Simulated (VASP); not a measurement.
# NbIn15O24 (a cell with a defect) in VASP: a series of runs, part 2 of 2

VASP 6.6.1.

### Step 3. Single point, r2SCAN

Contents of POSCAR:

```
NbIn15O24
1.0
   -5.1442825144      5.1442825144      5.1442825144
    5.1442825144     -5.1442825144      5.1442825144
    5.1442825144      5.1442825144     -5.1442825144
In Nb O
15 1 24
Direct
    0.2792818701      0.5339056433      0.7487697753
    0.7196551386      0.4657462733      0.2512083448
   -0.0006373133      0.4997771561     -0.0001070828
   -0.0005173877     -0.0001672560      0.4999689198
    0.7483190948      0.2797085351      0.5340311146
    0.2508020948      0.7198867699      0.4658268749
    0.7846496273      0.0322712276      0.7507883625
    0.2139659612      0.9670057447      0.2488489942
    0.5335759538      0.7486085329      0.2799304715
    0.7503291295      0.7850058550      0.0324660906
    0.4994298575     -0.0002381273     -0.0000100175
    0.2484232434      0.2144602566      0.9673250062
    0.4653035761      0.2509467574      0.7201318422
    0.9667800958      0.2486581772      0.2144366167
    0.0320495260      0.7507601838      0.7851616193
    0.4992323421      0.4994455525      0.4997630361
    0.5441830673      0.7547056401      0.5513152261
    0.7543248594      0.5512498254      0.5447499041
    0.5063037026      0.2404708305      0.9698598139
    0.7647514565      0.7208634556      0.2636029790
    0.2443705277      0.4480395158      0.4550202509
    0.2716260353      0.0027312779      0.0425544002
    0.4476497695      0.4547410867      0.2449667239
    0.9566995935      0.7274952563      0.9968139481
    0.7358161274      0.2344323805      0.2787855230
    0.9693202433      0.5065895902      0.2405353616
    0.2401475340      0.9696112098      0.5068329764
    0.0419321262      0.2719037993      0.0027364555
    0.0295998306      0.4929275429      0.7592740955
    0.7270773209      0.9966956055      0.9571861963
    0.2782643485      0.7361335114      0.2344441545
    0.9964018975      0.9570629029      0.7276179488
    0.7204421032      0.2634122350      0.7651601330
    0.2630695381      0.7651141854      0.7210186594
    0.2340448722      0.2786793034      0.7363418073
    0.4926107528      0.7591405986      0.0301771508
    0.0023261253      0.0423003641      0.2720996414
    0.7588807937      0.0300372035      0.4930996181
    0.5510028942      0.5446005125      0.7548514219
    0.4542789061      0.2447438541      0.4481094233
```

Contents of INCAR.step1:

```
SYSTEM = NbIn15O24
  PREC = Accurate
  ENCUT = 580
  ISMEAR = -1
  SIGMA = 0.01
  LREAL = Auto
  LASPH = .True.
  NELM = 120
  NBANDS = 202
  NELECT = 350.0
  GGA = PE
  ALGO = Normal
  EDIFF = 1E-5
  LWAVE = .True.
  LCHARG = .False.
  GGA_COMPAT = .False.
```

Contents of INCAR.step2:

```
SYSTEM = NbIn15O24
  PREC = Accurate
  ENCUT = 580
  EDIFF = 1E-6
  ISMEAR = -1
  SIGMA = 0.01
  LREAL = Auto
  LASPH = .True.
  NELM = 120
  ALGO = Normal
  ISIF = 2
  LWAVE = .False.
  LCHARG = .False.
  METAGGA = R2SCAN
  LMIXTAU = .True.
  NBANDS = 202
  NELECT = 350.0
  ISTART = 1
  GGA_COMPAT = .False.
```

Contents of KPOINTS:

```
Automatic mesh
0
Gamma
  1 1 1
  0.25 0.25 0.25
```

Potentials or basis: VASP PAW PBE potentials, release 64 (In_d, Nb_sv, O).

Launch:

```console
$ cat potpaw_PBE.64/In_d/POTCAR potpaw_PBE.64/Nb_sv/POTCAR potpaw_PBE.64/O/POTCAR > POTCAR
$ cp INCAR.step1 INCAR
$ mpirun -np 1 vasp_std > vasp.out
$ cp INCAR.step2 INCAR
$ mpirun -np 1 vasp_std > vasp.out
```

It took 44 min on 1 thread of Intel Xeon 8259CL, shared host; peak memory 0.9 GiB.

Results (log left out):

| Property | Result |
| --- | --- |
| Free energy | -597.3706 eV |
| Largest force | 0.062 eV/Å |

Forces on the atoms (eV/Å):
```
In   0.043  0.012 -0.010
In  -0.052 -0.010  0.012
In   0.001 -0.004 -0.009
In   0.001 -0.007 -0.010
In  -0.015  0.043  0.006
In   0.016 -0.050 -0.014
In   0.024  0.023  0.041
In  -0.022 -0.024 -0.040
In   0.011 -0.018  0.047
In   0.041  0.024  0.024
In   0.006 -0.008 -0.008
In  -0.047 -0.024 -0.025
In  -0.007  0.013 -0.048
In  -0.015 -0.041 -0.023
In   0.021  0.042  0.020
Nb   0.001  0.000  0.002
O   -0.052 -0.023 -0.008
O   -0.025 -0.007 -0.048
O    0.016 -0.026 -0.023
O    0.015 -0.006 -0.038
O    0.024  0.011  0.055
O   -0.031 -0.005 -0.015
O    0.008  0.051  0.032
O    0.018  0.032  0.004
O    0.040 -0.013  0.007
O   -0.022  0.018 -0.024
O   -0.026 -0.027  0.019
O   -0.015 -0.028 -0.004
O    0.026 -0.016  0.026
O    0.029  0.007  0.020
O    0.008  0.041 -0.017
O    0.007  0.018  0.032
O   -0.009 -0.038  0.017
O   -0.040  0.017 -0.005
O   -0.018  0.009  0.042
O   -0.019  0.025  0.024
O   -0.005 -0.017 -0.028
O    0.025  0.025 -0.018
O   -0.009 -0.052 -0.025
O    0.050  0.030  0.011
```

Levels at points of the mesh, in eV from the Fermi level:
```
           k point  band 173  band 174  band 175  band 176  band 177  band 178
(0.25, 0.25, 0.25)     -0.40     -0.40     -0.39      2.97      3.28      3.28
```

Caveat: the k points lie up to 0.86 Å⁻¹ apart, too coarse for converged energies, forces and pressures; the cell carries a net charge on a neutralising background, which shifts energy and pressure; the cell is charged against a uniform background, so pressure and absolute levels hang on convention; the PAW data sets were made with another functional, which shifts forces and pressure a little; spin-orbit coupling is left out, which moves the levels of the heavy elements.

### Step 4. Single point, PBE, collinear spin

Contents of INCAR:

```
ALGO     = Normal         # electronic algorithm
EDIFF    = 1E-6           # SCF threshold, eV
ENCUT    = 520            # plane-wave cutoff, eV
GGA      = PE             # functional
GGA_COMPAT= F            
ISIF     = 2              # what is computed and relaxed
ISMEAR   = -1             # smearing method
ISPIN    = 2              # spin polarisation
LASPH    = T              # aspherical terms in the spheres
LCHARG   = F              # write CHGCAR
LMAXMIX  = 4              # l up to which the mixer works
LORBIT   = 11             # projections on sites
LREAL    = Auto         
LWAVE    = F              # write WAVECAR
MAGMOM   = 0.01 0.01 0.01 0.01 0.01 0.01 0.01 0.01 0.01 0.01 0.01 0.01 0.01 0.01 0.01 0 0.01 0.01 0.01 0.01 0.01 0.01 0.01 0.01 0.01 0.01 0.01 0.01 0.01 0.01 0.01 0.01 0.01 0.01 0.01 0.01 0.01 0.01 0.01 0.01 # initial moments
NBANDS   = 206            # bands
NELECT   = 351.0        
NELM     = 200            # most SCF steps
NUPDOWN  = 1.0            # fixed moment
PREC     = Accurate       # precision mode
SIGMA    = 0.01           # smearing width, eV
```

Contents of KPOINTS:

```
k-points
0
Gamma
  1 1 1
```

Contents of POSCAR:

```
NbIn15O24
1.0
   -5.1442825144      5.1442825144      5.1442825144
    5.1442825144     -5.1442825144      5.1442825144
    5.1442825144      5.1442825144     -5.1442825144
In Nb O
15 1 24
Direct
    0.2804594482      0.5342434531      0.7486178979
    0.7192336089      0.4664721201      0.2509238710
   -0.0001167041      0.5003603333     -0.0002048980
   -0.0001123511      0.0003533896      0.4997934661
    0.7486419222      0.2809935984      0.5336403069
    0.2510735828      0.7196423284      0.4659220261
    0.7840773502      0.0323637624      0.7500486040
    0.2157339559      0.9683799783      0.2495850936
    0.5337760219      0.7492436682      0.2804262144
    0.7501233786      0.7845049687      0.0317524232
    0.4998866187      0.0003745845     -0.0001945997
    0.2496825535      0.2162826377      0.9678645282
    0.4659733101      0.2514290212      0.7190853905
    0.9678798634      0.2501311543      0.2157010639
    0.0319334042      0.7506506641      0.7839628902
    0.4999446553      0.5004190220      0.4998511369
    0.5406037785      0.7588289127      0.5478590389
    0.7583814662      0.5484574562      0.5404417374
    0.5074234939      0.2396595955      0.9680801354
    0.7679926060      0.7238209005      0.2623526105
    0.2413724797      0.4524063917      0.4592253097
    0.2721704504      0.0053864534      0.0430944330
    0.4519275340      0.4597576692      0.2414266518
    0.9566796993      0.7281321545      0.9948480946
    0.7372546327      0.2322116576      0.2762999491
    0.9681433707      0.5078952446      0.2390294508
    0.2391488427      0.9686093545      0.5073571584
    0.0431408997      0.2726287302      0.0047865044
    0.0315376610      0.4927899762      0.7604906105
    0.7276370211      0.9954100122      0.9565685577
    0.2764237199      0.7377756749      0.2316561088
    0.9949864755      0.9571927566      0.7275732961
    0.7233877927      0.2629377838      0.7679557333
    0.2624995102      0.7685627181      0.7233416322
    0.2317994087      0.2769468993      0.7372073411
    0.4922936871      0.7610168630      0.0314273030
    0.0048347349      0.0435901936      0.2720606363
    0.7605819373      0.0320377152      0.4921950478
    0.5479261218      0.5410209450      0.7581374058
    0.4592327487      0.2418872600      0.4518280300
```

Launch:

```console
$ cat potpaw_PBE.64/In_d/POTCAR potpaw_PBE.64/Nb_sv/POTCAR potpaw_PBE.64/O/POTCAR > POTCAR
$ mpirun -np 1 vasp_gam > vasp.out
```

Wall time 13 min (1 thread of Intel Xeon 8259CL, shared host); peak memory 0.99 GiB.

The run converged. Its results:

```
Free energy                                           : -240.3539 eV
Largest force                                         : 1.128 eV/Å
Net moment                                            : 1.00 μB per cell
Site moments                                          : In +0.03; Nb +0.01; O +0.01 μB
Valence electrons inside the program's atomic spheres : In 11.26; Nb 10.17; O 5.00, 4.99, 4.98 (each value once)
```

Forces on the atoms (eV/Å):
```
In   0.353 -0.004 -0.248
In  -0.352  0.002  0.249
In  -0.003  0.003 -0.002
In  -0.001  0.002 -0.002
In  -0.246  0.357 -0.002
In   0.253 -0.358  0.009
In   0.147  0.205  0.228
In  -0.147 -0.206 -0.222
In  -0.008 -0.248  0.352
In   0.232  0.147  0.202
In  -0.002  0.003 -0.004
In  -0.235 -0.145 -0.207
In   0.010  0.249 -0.350
In  -0.206 -0.231 -0.144
In   0.206  0.230  0.142
Nb   0.003  0.003  0.004
O   -0.606  0.663 -0.679
O    0.665 -0.676 -0.608
O    0.118 -0.016  0.060
O   -0.037  0.052 -0.245
O   -0.667  0.676  0.608
O    0.082  0.094  0.027
O    0.675  0.599 -0.665
O   -0.027 -0.084 -0.096
O    0.246  0.038 -0.052
O    0.062  0.121 -0.016
O   -0.019  0.062  0.119
O    0.026  0.082  0.094
O   -0.061 -0.121  0.016
O   -0.081 -0.095 -0.025
O   -0.051  0.246  0.035
O   -0.095 -0.025 -0.083
O    0.051 -0.248 -0.036
O   -0.246 -0.039  0.053
O    0.035 -0.051  0.242
O   -0.118  0.018 -0.060
O    0.096  0.025  0.082
O    0.019 -0.061 -0.117
O   -0.673 -0.601  0.665
O    0.604 -0.665  0.676
```

Caveat: the k points lie up to 0.86 Å⁻¹ apart, too coarse for converged energies, forces and pressures; the cell carries a net charge on a neutralising background, which shifts energy and pressure; the cell is charged against a uniform background, so pressure and absolute levels hang on convention; spin-orbit coupling is left out, which moves the levels of the heavy elements; the total moment is fixed, so each spin has its own Fermi level and the state may be an excited one.
